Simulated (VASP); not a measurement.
# ZrSc (P-6m2) in VASP: single point with PBEsol

Aim: the single point of ZrSc with PBEsol.

All numbers are computed with VASP 6.6.1; they aren't measurements. Logs are shortened: lines on timing, memory, paths and dates and some standing lists are left out, and cuts for length are marked.

### Step 1. The cell of the first run

It takes space group P-6m2 (No. 187, hexagonal). Conventional cell: a = 3.283 Å, b = 3.283 Å, c = 5.155 Å, α = 90.00°, β = 90.00°, γ = 120.00°. Zr (site symmetry -6m2) has 6 Sc at 3.20 Å and 6 Zr at 3.28 Å within 4.2 Å. Sc (site symmetry -6m2) has 6 Zr at 3.20 Å and 6 Sc at 3.28 Å within 4.2 Å.

### Step 2. Single point, PBEsol

The input, INCAR:

```
SYSTEM = ZrSc
PREC     = Accurate       ! precision mode
ENCUT    = 500            ! plane-wave cutoff, eV
EDIFF    = 1E-6           ! SCF threshold, eV
ISMEAR   = -1             ! smearing method
SIGMA    = 0.1            ! smearing width, eV
LREAL    = .FALSE.        ! projectors in reciprocal space
LASPH    = .TRUE.         ! aspherical terms in the spheres
NELM     = 120            ! most SCF steps
ALGO     = Normal         ! electronic algorithm
ISIF     = 2              ! what is computed and relaxed
LWAVE    = .FALSE.        ! write WAVECAR
LCHARG   = .TRUE.         ! write CHGCAR
GGA      = PS             ! functional
LELF     = .TRUE.         ! ELF
LVHAR    = .TRUE.       
NBANDS   = 18             ! bands
GGA_COMPAT= .FALSE.
```

The input, KPOINTS:

```
Automatic mesh
0
G
  8 8 5
  0 0 0
```

The input, POSCAR:

```
ZrSc
1.0
    3.2828456700      0.0000000000      0.0000000000
   -1.6414228400      2.8430277500      0.0000000000
    0.0000000000      0.0000000000      5.1550053600
Zr Sc
1 1
Direct
    0.6666666706      0.3333333310      0.0000000000
    0.0000000000      0.0000000000      0.5000000000
```

Potentials or basis: VASP PAW PBE potentials, release 64 (Zr_sv, Sc_sv).

Started as:

```
cat potpaw_PBE.64/Zr_sv/POTCAR potpaw_PBE.64/Sc_sv/POTCAR > POTCAR
mpirun -np 1 vasp_std > vasp.out
```

OUTCAR:

```text
SYSTEM = ZrSc
   PREC = Accurate
   ENCUT = 500
   EDIFF = 1E-6
   ISMEAR = -1
   LREAL = .FALSE.
   LASPH = .TRUE.
   NELM = 120
   ISIF = 2
   GGA = PS

 ion  position               nearest neighbor table
   1  0.667  0.333  0.000-   2 3.20   2 3.20   2 3.20   2 3.20   2 3.20   2 3.20
   2  0.000  0.000  0.500-   1 3.20   1 3.20   1 3.20   1 3.20   1 3.20   1 3.20

  LATTYP: Found a hexagonal cell.
 ALAT       =     3.2828456700
 C/A-ratio  =     1.5702856236

  Lattice vectors:

 A1 = (   3.2828456700,   0.0000000000,   0.0000000000)
 A2 = (  -1.6414228400,   2.8430277500,   0.0000000000)
 A3 = (   0.0000000000,   0.0000000000,   5.1550053600)

Analysis of symmetry for initial positions (statically):
=====================================================================
 Subroutine PRICEL returns:
 Original cell was already a primitive cell.

 Routine SETGRP: Setting up the symmetry group for a
 hexagonal supercell.

 Subroutine GETGRP returns: Found 12 space group operations
 (whereof 12 operations were pure point group operations)
 out of a pool of 24 trial point group operations.

The static configuration has the point symmetry D_3h.

Analysis of symmetry for dynamics (positions and initial velocities):
=====================================================================
 Subroutine PRICEL returns:
 Original cell was already a primitive cell.

 Routine SETGRP: Setting up the symmetry group for a
 hexagonal supercell.

 Subroutine GETGRP returns: Found 12 space group operations
 (whereof 12 operations were pure point group operations)
 out of a pool of 24 trial point group operations.

The dynamic configuration has the point symmetry D_3h.

 Subroutine INISYM returns: Found 12 space group operations
 (whereof 12 operations are pure point group operations),
 and found     1 'primitive' translations

----------------------------------------------------------------------------------------

                                     Primitive cell

  volume of cell :      48.1128

  direct lattice vectors                    reciprocal lattice vectors
     3.282845670  0.000000000  0.000000000     0.304613771  0.175868843  0.000000000
    -1.641422840  2.843027750  0.000000000     0.000000000  0.351737685  0.000000000
     0.000000000  0.000000000  5.155005360     0.000000000  0.000000000  0.193986219

  length of vectors
     3.282845670  3.282845675  5.155005360     0.351737686  0.351737685  0.193986219

  position of ions in fractional coordinates (direct lattice)
     0.666666671  0.333333331  0.000000000
     0.000000000  0.000000000  0.500000000

  ion indices of the primitive-cell ions
   primitive index   ion index
                 1           1
                 2           2

----------------------------------------------------------------------------------------

 KPOINTS: Automatic mesh

Automatic generation of k-mesh.
 Grid dimensions read from file:
 generate k-points for:    8    8    5

 Generating k-lattice:

  Cartesian coordinates                     Fractional coordinates (reciprocal lattice)
     0.038076721  0.021983605  0.000000000     0.125000000  0.000000000  0.000000000
     0.000000000  0.043967211  0.000000000     0.000000000  0.125000000  0.000000000
     0.000000000  0.000000000  0.038797244     0.000000000  0.000000000  0.200000000

  Length of vectors
     0.043967211  0.043967211  0.038797244

  Shift w.r.t. Gamma in fractional coordinates (k-lattice)
     0.000000000  0.000000000  0.000000000

 Subroutine IBZKPT returns following result:
 ===========================================

 Found     30 irreducible k-points:

 Following reciprocal coordinates:
            Coordinates               Weight
  0.000000  0.000000  0.000000      1.000000
  0.125000 -0.000000  0.000000      6.000000
  0.250000 -0.000000  0.000000      6.000000
  0.375000 -0.000000  0.000000      6.000000
  0.500000 -0.000000  0.000000      3.000000
  0.125000  0.125000  0.000000      6.000000
[... 16 lines left out ...]
  0.250000 -0.000000  0.400000     12.000000
  0.375000 -0.000000  0.400000     12.000000
 [... further k-points ...]
   k-points           NKPTS =     30   k-points in BZ     NKDIM =     30   number of bands    NBANDS=     18
   number of dos      NEDOS =    301   number of ions     NIONS =      2
   total plane-waves  NPLWV =  23040
   dimension x,y,z NGX =    24 NGY =   24 NGZ =   40
   dimension x,y,z NGXF=    48 NGYF=   48 NGZF=   80
   ions per type =               1   1
   NGX,Y,Z   is equivalent  to a cutoff of  12.15, 12.15, 12.90 a.u.
   NGXF,Y,Z  is equivalent  to a cutoff of  24.31, 24.31, 25.80 a.u.
 SYSTEM =  ZrSc
   PREC   = accura    normal or accurate (medium, high low for compatibility)
   ISTART =      0    job   : 0-new  1-cont  2-samecut
   ICHARG =      2    charge: 1-file 2-atom 10-const
   ISPIN  =      1    spin polarized calculation?
   LNONCOLLINEAR =      F non collinear calculations
   LSORBIT =      F    spin-orbit coupling
   LASPH  =      T    aspherical Exc in radial PAW
   ENCUT  =  500.0 eV  36.75 Ry    6.06 a.u.   5.99  5.99  9.40*2*pi/ulx,y,z
   NELM   =    120;   NELMIN=  2; NELMDL= -5     # of ELM steps
   EDIFF  = 0.1E-05   stopping-criterion for ELM
   LREAL  =      F    real-space projection
   EDIFFG = 0.1E-04   stopping-criterion for IOM
   NSW    =      0    number of steps for IOM
   IBRION =     -1    ionic relax: 0-MD 1-quasi-New 2-CG
   NFREE  =      0    steps in history (QN), initial steepest desc. (CG)
   ISIF   =      2    stress and relaxation
   ISYM   =      2    0-nonsym 1-usesym 2-fastsym
   POTIM  = 0.5000    time-step for ionic-motion
   TEBEG  =    0.0;   TEEND  =   0.0 temperature during run
   PSTRESS=    0.0 pullay stress
   NELECT =      23.0000    total number of electrons
   NUPDOWN=      -1.0000    fix difference up-down
   EMIN   =  10.00;   EMAX   =-10.00  energy-range for DOS
   EFERMI =   0.00;   METHOD = LEGACY
   ISMEAR =    -1;   SIGMA  =   0.10  broadening in eV -4-tet -1-fermi 0-gaus
   EFERMI_NEDOS =   21; number of points for ismear=-14 and -15
   IALGO  =     38    algorithm
   IMIX   =      4    mixing-type and parameters
     AMIX     =   0.40;   BMIX     =  1.00
     AMIX_MAG =   1.60;   BMIX_MAG =  1.00
  volume/ion in A,a.u.               =      24.06       162.34
  Fermi-wavevector in a.u.,A,eV,Ry     =   1.280061  2.418964 22.293898  1.638555
  Thomas-Fermi vector in A             =   2.412510
   LORBIT       =      0    0 simple, 1 ext, 2 COOP (PROOUT), +10 PAW based schemes
   GGA     = PS    functional components
   LHFCALC =     F    Hartree Fock is set to
   AEXX    =    0.0000 exact exchange contribution
   IVDW    =     0    specifies the selected vdW correction
   LEPSILON=     F    determine dielectric tensor
   LRPA    =     F    only Hartree local field effects (RPA)
 non-spin polarized calculation
  energy-cutoff  :      500.00
  volume of cell :       48.11
 maximum number of plane-waves:      1237
 NGX is ok and might be reduce to    24
   NGX = 11   NGY = 11   NGZ = 19

 number of electron      23.0000001 magnetization

 Free energy of the ion-electron system (eV)
  ---------------------------------------------------
  ext. energy  EPLUGINS =         0.00000000
  ---------------------------------------------------
  free energy    TOTEN  =       -15.70184767 eV

  energy without entropy =      -15.60433962  energy(sigma->0) =      -15.65309364

 E-fermi :   6.0119     XC(G=0): -10.5784

 val. band max:        6.0009071595   @ k =   0.2500  -0.0000   0.0000
 cond. band min:       6.0219000039   @ k =   0.2500   0.2500   0.4000
 fundamental gap:      0.0209928444
 Fermi energy:         6.0119478460

 k-point     1 :       0.0000    0.0000    0.0000
  band No.  band energies     occupation
      1     -43.0549      2.00000
      2     -42.5796      2.00000
      3     -21.8829      2.00000
      4     -21.6205      2.00000
      5     -21.6205      2.00000
      6     -20.6016      2.00000
[... 10 lines left out ...]
     17       8.3184      0.00000
     18       8.3184      0.00000

 k-point     2 :       0.1250   -0.0000    0.0000
  band No.  band energies     occupation
      1     -43.0485      2.00000
      2     -42.5704      2.00000
      3     -21.8654      2.00000
      4     -21.6644      2.00000
      5     -21.6311      2.00000
      6     -20.6014      2.00000
[... 10 lines left out ...]
     17       8.0812      0.00000
     18       8.2555      0.00000

 k-point     3 :       0.2500   -0.0000    0.0000
  band No.  band energies     occupation
      1     -43.0332      2.00000
      2     -42.5479      2.00000
      3     -21.8228      2.00000
      4     -21.7693      2.00000
      5     -21.6567      2.00000
      6     -20.6013      2.00000
[... 10 lines left out ...]
     17       8.7533      0.00000
     18       8.9891      0.00000

 k-point     4 :       0.3750   -0.0000    0.0000
  band No.  band energies     occupation
      1     -43.0179      2.00000
      2     -42.5252      2.00000
      3     -21.8729      2.00000
      4     -21.7795      2.00000
      5     -21.6822      2.00000
      6     -20.7990      2.00000
[... 375 lines left out ...]
      4     -21.6676      2.00000
      5     -21.6292      2.00000
      6     -20.6775      2.00000
[... 10 lines left out ...]
     17       9.2898      0.00000
     18       9.3731      0.00000

 k-point    23 :       0.2500   -0.0000    0.4000
  band No.  band energies     occupation
      1     -43.0304      2.00000
      2     -42.5509      2.00000
      3     -21.7980      2.00000
      4     -21.7764      2.00000
      5     -21.6538      2.00000
      6     -20.6396      2.00000
[... 10 lines left out ...]
     17       9.3875      0.00000
     18       9.5674      0.00000

 k-point    24 :       0.3750   -0.0000    0.4000
  band No.  band energies     occupation
      1     -43.0167      2.00000
      2     -42.5264      2.00000
      3     -21.8920      2.00000
      4     -21.7867      2.00000
      5     -21.6783      2.00000
      6     -20.7711      2.00000
[... 10 lines left out ...]
     17       9.8440      0.00000
     18      10.0146      0.00000

 [... further k-points ...]

------------------------ aborting loop because EDIFF is reached ----------------------------------------

  FORCE on cell =-STRESS in cart. coord.  units (eV):
  Direction    XX          YY          ZZ          XY          YZ          ZX
  --------------------------------------------------------------------------------------
  -------------------------------------------------------------------------------------
  Total       -1.1376849     -1.1376849     -0.9775919      0.0000000      0.0000000      0.0000000
  in kB      -37.8854008    -37.8854009    -32.5542362      0.0000001      0.0000000      0.0000000
  external PRESSURE =     -36.1083459 kB  Pullay stress =       0.0000000 kB

 VOLUME and BASIS-vectors are now :
 -----------------------------------------------------------------------------
  energy-cutoff  :      500.00
  volume of cell :       48.11
      direct lattice vectors                 reciprocal lattice vectors
     3.282845670  0.000000000  0.000000000     0.304613771  0.175868843  0.000000000
    -1.641422840  2.843027750  0.000000000     0.000000000  0.351737685  0.000000000
     0.000000000  0.000000000  5.155005360     0.000000000  0.000000000  0.193986219

 POSITION                                       TOTAL-FORCE (eV/Angst)
 -----------------------------------------------------------------------------------
      1.64142      0.94768      0.00000         0.000000     -0.000000      0.000000
      0.00000      0.00000      2.57750        -0.000000      0.000000      0.000000
 -----------------------------------------------------------------------------------
    total drift:                               -0.000030      0.000012     -0.000000

  FREE ENERGIE OF THE ION-ELECTRON SYSTEM (eV)
  ---------------------------------------------------
  free  energy   TOTEN  =       -15.7018476662 eV

  energy  without entropy=      -15.6043396223  energy(sigma->0) =      -15.65309364
```

Run time: 20 s. Hardware: 1 thread of Intel Xeon 8481C, shared host; peak memory 0.17 GiB.

What came out:

```yaml
Free_energy: -15.7018 eV
Pressure: -3.6 GPa
Band_gap_on_the_k_mesh: zero (an odd number of electrons rules out a gap without spin polarisation)
```

Stress tensor (GPa, compression positive):
```
-3.79  0.00  0.00
 0.00 -3.79  0.00
 0.00  0.00 -3.26
```

Caveat: the cell stands under tension; the PAW data sets were made with another functional, which shifts forces and pressure a little.

The gap in the log of VASP goes by the Fermi energy; the results here count the filled bands.